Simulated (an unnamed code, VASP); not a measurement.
# AlAs in two plane-wave programs, part 2 of 2

One calculation is typed for both programs; each brings its own data sets and cutoff. How far apart do they land?  The cell comes out of the VASP series on this material, whose earlier steps may have relaxed, scaled or displaced it; both programs get it as it stands.

VASP 6.6.1 and the unnamed code.

So far. Step 2 (VASP: band structure, HSE06): The run ends at a pressure of 0.91 GPa.

### Step 3. The unnamed code: band structure, HSE06

Level of this step: the unnamed code beside VASP: Kohn-Sham DFT, plane waves, HSE06 (unnamed code).

The unnamed code runs on its default PAW (the set named soft_2) files.

The same cell, functional, mesh and smearing now go to the unnamed code, which takes its cutoff from its data sets.

File input.yaml:

```yaml
crystal:
  lattice:
    - [0.0, 2.8304, 2.8304]
    - [2.8304, 0.0, 2.8304]
    - [2.8304, 2.8304, 0.0]
  atoms:
    - { symbol: Al, position: [0.0, 0.0, 0.0] }
    - { symbol: As, position: [0.25, 0.25, 0.25] }
hamiltonian:
  xc: { exchange: pbe, correlation: pbe, exx: { coeff: 0.25, omega: 0.2 } }
  pseudopotentials: { kind: paw }
kpoints:
  mp_grid: { grid: [4, 4, 4] }
  band_path:
    path:
      - [0.0, 0.0, 0.0]
      - [0.5, 0.0, 0.5]
      - [0.5, 0.21429, 0.71429]
      - [0.41071, 0.33929, 0.75]
      - [0.16071, 0.16071, 0.32143]
      - [0.21429, 0.21429, 0.21429]
      - [0.55357, 0.39286, 0.55357]
      - [0.58929, 0.25, 0.66071]
      - [0.5, 0.28571, 0.71429]
      - [0.5, 0.5, 0.5]
      - [0.375, 0.375, 0.75]
      - [0.5, 0.0, 0.5]
    npoints: 1
scf:
  occupations: { method: gaussian, width: 0.02 }
  n_extra_bands: 7
output:
  forces: true
  stress: true
  eigenvalues: true
```

Run with:

```sh
$ dft run input.yaml --threads 4 --pin off --max-ram 9216MiB --backend cpu --events-out ev --progress --plain --runs-dir out
```

Numbers of over 12 decimals in the logs are rounded to 6 here.

Output:

```text
Warning: output.stress: scf.convergence.dr2_threshold = 1e-7 eV (the SCF's general default) is looser than the 2e-10 eV advised for a printed stress (1e-10 eV for each atom of the cell: 2). What an SCF threshold leaves in a stress goes as its square root, and in the free energy as the threshold itself, and one threshold admits the most on a small cell: [figures from the program's tests cut] Set scf.convergence.dr2_threshold to 2e-10 eV or tighter. The threshold is an SCF's pass mark: one that does not reach it within its budget of iterations ends unconverged, or closes short of it on a stop that the run arms, and scf.convergence.dr2_threshold's page says what that costs each kind of run
Warning: output.stress: scf.exx.energy_threshold = 1e-6 eV is looser than the 2e-8 eV advised for a stress under a hybrid functional (1e-8 eV for each atom of the cell: 2). Every SCF of the exchange loop can meet its threshold on dr2 while the loop round them stops early: no threshold on dr2 bounds what that leaves in the stress. Set scf.exx.energy_threshold to 2e-8 eV or tighter. The threshold is the loop's pass mark: a loop that does not reach it within its budget of cycles ends unconverged, and scf.exx.energy_threshold's page has the law
scf.n_extra_bands = 7 over 9 filled bands (N_el = 18.0): the run solves 16 bands
Engine: dft, aarch64-unknown-linux-gnu
Pseudopotentials: kind: paw
Pseudopotential: Al, paw, valence charge 3, recommended cutoff 420 eV (normal), Al.paw
Pseudopotential: As, paw, valence charge 15, recommended cutoff 420 eV (normal), As.paw
Functional definition: unnamed
  parameter a_1 = 0.25
  parameter omega_1 = 0.2/angstrom
  exchange = pbe_x + (-a_1)*pbe_x_sr(omega_1) + a_1*exact_x_sr(omega_1)
  correlation = pbe_c
Crystal: 2 atoms, lattice volume = 45.350 Å³
Basis set: ecut = 420 eV, 893 PW (Γ), exchange–correlation on 54×54×54 points (8 copies of the dense FFT grid, shifted against one another)
Bands: 16, of which v1, the nominal top of the filled ones, is band 9 counted from 1 (8 counted from 0)
Symmetry: 24 space group operations
Space group: F-43m (ITA 216), of the structure as read, at distance tolerance 3.6e-5 Å
k-points: 8 of 64 (time reversal used)
Non-local potential: Al, projectors of the file, l = 0: 2, l = 1: 2, l = 2: 1
Non-local potential: As, projectors of the file, l = 0: 2, l = 1: 2, l = 2: 3, l = 3: 1
PAW form: soft (Blöchl's): semilocal exchange-correlation on the pseudo side does not see the compensation charge
PAW frozen core: Al, regenerated for the run's functional, and the local potential with it (the file was generated under x = pbe(κ = 0.804, μ = 0.219515), c = pbe(β = 0.066725))
PAW frozen core: As, regenerated for the run's functional, and the local potential with it (the file was generated under x = pbe(κ = 0.804, μ = 0.219515), c = pbe(β = 0.066725))
PAW one-centre angular grid: Al, 110 points (default); XC on 64 Gauss nodes
PAW one-centre angular grid: As, 590 points (default); XC on 64 Gauss nodes
Initial density: superposition of atomic densities (neutral atoms: chi_scale 0, normalization atom), corrected by the library's trained network
Initial wavefunctions: pseudopotential atomic-orbital guess
Functional: x = pbe(κ = 0.804, μ = 0.219515), c = pbe(β = 0.066725), warm-up for x = pbe(κ = 0.804, μ = 0.219515) + 0.25 (exact − pbe) at short range (hse, ω = 0.2 Å⁻¹), c = pbe(β = 0.066725)
SCF iter   1: F=—  HF=-5394.484398 eV  |F-HF|=—  |Δ(HF+E_count)|=         —  Δρ=7.30e-4  dr2=1.42e-4  ethr=1.77e-3  ⟨swp⟩=2.0  Hψ=897  notcnv=0
preconditioner: auto → none  [insulator: Δε(μ)=1.419 eV  Ē_g=12.240 eV  σ=0.020 eV  W_gap=1.00  n_scr=14 (ndim 8)  ℏωp=15.6 eV  f_vac=0.006  D(μ)=0.00/eV (n_scr^D=0)]
SCF iter   2: F=-5394.484485 eV  HF=-5394.484444 eV  |F-HF|=4.06e-5  |Δ(HF+E_count)|=   4.61e-5  Δρ=3.22e-4  dr2=2.38e-5  ethr=7.89e-7  ⟨swp⟩=4.1  Hψ=312  notcnv=0  defer=2
SCF 1 stopped early in 2 iterations: F = -5394.484485 eV  dr2 = 2.38e-5
  greatest PAW one-centre occupation: 0.999 electrons in one spin orbital (limit 2), on the As atom at site 1 (counted from 0), in its partial waves of l = 2
Initial density: handed on by an earlier stage of this run
Initial wavefunctions: those handed on with the density
Functional: x = pbe(κ = 0.804, μ = 0.219515) + 0.25 (exact − pbe) at short range (hse, ω = 0.2 Å⁻¹), c = pbe(β = 0.066725)
Exchange kernel: α = 0.2500, screened, ω = 0.2000 Å⁻¹, Wigner–Seitz truncation, v(0) = 1102.9137 eV·Å³, q-mesh 4×4×4, nearest image of the exchange supercell L = 16.01 Å, pair-density grid 15×15×15, without the augmentation charges, whose exchange is taken in its separable form by FFT convolution over the k-point mesh (sized by the pseudopotential files, 24×24×24 at the most), smooth part of the exact exchange by density-matrix convolution
Frozen-core exchange: fock
SCF iter   1: F=—  HF=-5396.235498 eV  |F-HF|=—  |Δ(HF+E_count)|=         —  Δρ=4.33e-3  dr2=5.86e-3  ethr=1.32e-6  ⟨swp⟩=7.0  Hψ=617  notcnv=0
preconditioner: auto → none  [insulator: Δε(μ)=2.094 eV  Ē_g=13.722 eV  σ=0.020 eV  W_gap=1.00  n_scr=14 (ndim 8)  ℏωp=15.6 eV  f_vac=0.006  D(μ)=0.00/eV (n_scr^D=0)]
SCF iter   2: F=—  HF=-5396.227632 eV  |F-HF|=—  |Δ(HF+E_count)|=   7.87e-3  Δρ=2.10e-3  dr2=1.40e-3  ethr=1.32e-6  ⟨swp⟩=4.0  Hψ=440  notcnv=0
SCF iter   3: F=—  HF=-5396.227413 eV  |F-HF|=—  |Δ(HF+E_count)|=   2.18e-4  Δρ=9.31e-4  dr2=4.13e-4  ethr=1.32e-6  ⟨swp⟩=3.0  Hψ=243  notcnv=0
SCF iter   4: F=—  HF=-5396.231054 eV  |F-HF|=—  |Δ(HF+E_count)|=   3.64e-3  Δρ=8.08e-4  dr2=1.14e-4  ethr=7.85e-7  ⟨swp⟩=4.1  Hψ=374  notcnv=0
SCF iter   5: F=—  HF=-5396.231008 eV  |F-HF|=—  |Δ(HF+E_count)|=   4.62e-5  Δρ=3.37e-4  dr2=2.18e-5  ethr=6.16e-7  ⟨swp⟩=2.0  Hψ=200  notcnv=0
iter 6 solved again at ethr=4.74e-9 eV; its pass at ethr=1.04e-7 eV (dr2=8.52e-7 eV) is discarded
SCF iter   6: F=—  HF=-5396.230999 eV  |F-HF|=—  |Δ(HF+E_count)|=   9.12e-6  Δρ=6.88e-5  dr2=4.09e-6  ethr=4.74e-9  ⟨swp⟩=3.8  Hψ=482  notcnv=0
SCF iter   7: F=-5396.231031 eV  HF=-5396.231032 eV  |F-HF|=3.09e-7  |Δ(HF+E_count)|=   3.32e-5  Δρ=5.13e-5  dr2=6.82e-7  ethr=4.51e-9  ⟨swp⟩=4.1  Hψ=318  notcnv=0  defer=1
SCF 2 stopped early in 7 iterations: F = -5396.231031 eV  dr2 = 6.82e-7
hybrid outer 1: dexx = +4.159e-3 eV, tail = 4.04e-5 eV
Exchange kernel: α = 0.2500, screened, ω = 0.2000 Å⁻¹, Wigner–Seitz truncation, v(0) = 1102.9137 eV·Å³, q-mesh 4×4×4, nearest image of the exchange supercell L = 16.01 Å, pair-density grid 15×15×15, without the augmentation charges, whose exchange is taken in its separable form by FFT convolution over the k-point mesh (sized by the pseudopotential files, 24×24×24 at the most), smooth part of the exact exchange by density-matrix convolution
Frozen-core exchange: fock
SCF iter   1: F=—  HF=-5396.231260 eV  |F-HF|=—  |Δ(HF+E_count)|=         —  Δρ=5.10e-5  dr2=4.57e-7  ethr=1.12e-6  ⟨swp⟩=3.6  Hψ=274  notcnv=0
preconditioner: auto → none  [insulator: Δε(μ)=2.107 eV  Ē_g=13.716 eV  σ=0.020 eV  W_gap=1.00  n_scr=14 (ndim 8)  ℏωp=15.6 eV  f_vac=0.009  D(μ)=0.00/eV (n_scr^D=0)]
SCF iter   2: F=—  HF=-5396.231260 eV  |F-HF|=—  |Δ(HF+E_count)|=   5.48e-8  Δρ=5.80e-6  dr2=1.98e-8  ethr=2.41e-9  ⟨swp⟩=4.0  Hψ=332  notcnv=0
SCF iter   3: F=-5396.231260 eV  HF=-5396.231260 eV  |F-HF|=3.58e-9  |Δ(HF+E_count)|=   1.01e-7  Δρ=6.24e-6  dr2=8.53e-9  ethr=2.49e-11  ⟨swp⟩=4.6  Hψ=421  notcnv=0  defer=1
SCF 3 converged in 3 iterations: F = -5396.231260 eV  dr2 = 8.53e-9
  Residual-converged pass: ⟨swp⟩=2.0  Hψ=170  notcnv=0  max |occ|·‖R‖ = 2.2e-6 eV (tolerance 2.4e-6 eV)  dr2=8.53e-9  dr2_onsite=2.63e-9  max |Δocc| = 0.0e0
hybrid outer 2: dexx = +1.840e-7 eV, tail = 2.99e-8 eV, Δε = 1.31e-3 eV (about 8.43e-5 eV left of the loop's levels)
NSCF: frozen V_eff on 12 k-points
hybrid SCF converged: 2 outer / 10 inner (+2 warm-up), last move |dexx| = 1.84e-7 eV, tail = 2.99e-8 eV
Stability not checked: this state was not tested for a lower state beside it, because the functional holds exact exchange (a hybrid, or Hartree-Fock), whose exchange loop this test does not read (fock_operator; see scf.lower_state_search)
Free energy (F): -5396.231260 eV
Frozen-core exchange: fock
Harris-Foulkes:  -5396.231260 eV  (|F-HF|=3.58e-9)
Internal energy: -5396.231260 eV  (E = F + TS)
E sigma→0 (E₀):  -5396.231260 eV
Fermi energy:    6.980396 eV
--- Per-component energies (eV) ---
  E_band       = -310.688851
  E_kinetic    = 126.553481
  E_local      = -2115.335522  (includes V_loc(G=0)·N_el)
  E_nonlocal   = -660.967356
  E_hartree    = 1133.179737
  E_xc         = -96.550955
  E_vxc        = -87.650555  (∫ρ·V_xc dr)
  E_exx        = -65.265881  (= α·E_x^exact, valence–valence)
  E_paw        = -2260.703671  (= ΣΔE_a)
  E_vpaw       = 290.881998  (= ΣTr[D̂ρ^β])
  E_aug_tail   = 0.000006  (compensation charges beyond the density's cutoff)
  E_ewald      = -1456.336059
  E_core_change = -0.805040  (= ΣΔE_core)
  E_smearing   = -0.000000  (= −TS)
  E_closure    = -0.000000  (closes the sum)
  Σ components = -5396.231260   (vs F -5396.231260, Δ=0.00e0)
--- Forces (eV/Å), atoms counted from 1 ---
  atom   1  Al     0.00000000    -0.00000000     0.00000000
  atom   2  As    -0.00000000    -0.00000000     0.00000000
  max |Σ_I F_I| component: 2.01e-16 eV/Å
--- Stress (GPa, compression-positive) ---
        1.165032       0.000000       0.000000
        0.000000       1.165032       0.000000
       -0.000000       0.000000       1.165032
  P = ⅓ Tr σ = 1.1650 GPa (11.650 kbar)
--- Band table (eV; the first three rows and the last of 8) ---
  k-point 0: bands = [... 5 lower, -7.1121, 5.9270, 5.9270, 5.9270, 8.9343, 11.1090, 11.1090, 11.1090, ... 3 higher]
  k-point 1: bands = [... 5 lower, -6.4643, 2.2948, 5.4127, 5.4127, 9.4148, 11.7676, 11.7676, 13.4301, ... 3 higher]
  k-point 2: bands = [... 5 lower, -5.5065, -0.1805, 5.0285, 5.0285, 8.9001, 11.4914, 11.4914, 14.6470, ... 3 higher]
  k-point 7: bands = [... 5 lower, -4.8420, 0.3588, 2.4799, 2.8910, 11.0414, 12.6085, 12.6684, 12.8763, ... 3 higher]
```

Wall time 14 s (4 threads of Arm Neoverse V1, shared host); peak memory 0.62 GiB; 51 s of CPU time.

In the SCF lines HF is the Harris–Foulkes energy and dr2 the Hartree energy of the density residual, in eV; the loop may stop once dr2 is under the threshold and the program's other checks hold. Hψ counts applications of the Hamiltonian.

### Step 4. Side by side

Known differences besides the PAW data sets themselves: exact exchange at q = 0 is treated differently, which shows on coarse meshes; VASP keeps PBE cores, the unnamed code makes them for the functional; the data sets hold 18 valence electrons in the unnamed code (default PAW (the set named soft_2) files) and 8 in VASP; the cutoff is 420 eV in the unnamed code and 400 eV in VASP; VASP takes a coarser grid for exact exchange (PRECFOCK = Fast). Total energies have different zeros and are not compared.

Compared:

| quantity | unnamed code | VASP | difference |
| --- | --- | --- | --- |
| pressure (GPa) | 1.17 | 0.91 | +0.26 |
| gap over the path points (eV) | 2.107 | 2.118 | -0.011 |

Levels at points of the path, from each program's valence-band top (eV; 3 filled, then empty):

| k (reciprocal lattice) | unnamed code | VASP |
| --- | --- | --- |
| 0.000 0.000 0.000 | 0.00 0.00 0.00 3.01 5.18 5.18 | 0.00 0.00 0.00 2.99 5.17 5.17 |
| 0.500 0.000 0.500 | -5.95 -2.38 -2.38 2.11 3.02 11.66 | -5.97 -2.38 -2.38 2.12 3.02 11.68 |
| 0.500 0.214 0.714 | -5.59 -3.39 -3.01 4.77 5.97 7.14 | -5.62 -3.39 -3.01 4.78 5.97 7.14 |
| 0.411 0.339 0.750 | -5.65 -3.67 -2.17 3.31 5.90 8.47 | -5.67 -3.66 -2.17 3.31 5.90 8.47 |
| 0.161 0.161 0.321 | -3.41 -1.69 -0.33 4.61 5.57 5.89 | -3.42 -1.69 -0.34 4.59 5.56 5.89 |
| 0.214 0.214 0.214 | -3.03 -0.41 -0.41 3.61 5.79 5.79 | -3.04 -0.42 -0.42 3.59 5.78 5.78 |
| 0.554 0.393 0.554 | -5.90 -2.33 -1.25 3.85 5.59 6.52 | -5.91 -2.33 -1.26 3.85 5.59 6.52 |
| 0.589 0.250 0.661 | -5.65 -3.67 -2.17 3.31 5.90 8.47 | -5.67 -3.66 -2.17 3.31 5.90 8.47 |
| 0.500 0.286 0.714 | -5.56 -3.55 -2.78 5.00 6.17 7.01 | -5.58 -3.55 -2.78 5.02 6.17 7.00 |
| 0.500 0.500 0.500 | -6.11 -0.90 -0.90 2.97 5.56 5.56 | -6.12 -0.90 -0.90 2.96 5.57 5.57 |

Among the levels compared (up to four filled and three empty ones at each point), filled levels agree within 23 meV and empty ones within 21 meV.

### Step 5. What came out

* difference in gap over the path points (band structure, HSE06): -0.011 eV

What this shows: The difference in gap over the path points is -0.011 eV (band structure, HSE06), within the 0.08 eV picked in this series as the mark of a large difference. Differences of this kind measure data sets and numerical settings, not the functional's error against experiment.

[Lines on the potential files, build, host, timing and source positions are cut from VASP's logs without a mark.]

[Logs are printed without paths, hosts, clocks, repeated set-up lines and the standing remarks that a program may print on its own settings, such as how far it seeks lower states.]

[Hosts, paths, dates, database ids (printed as entryN), source tags and the programs' standing remarks are cut or masked in the printed files.]
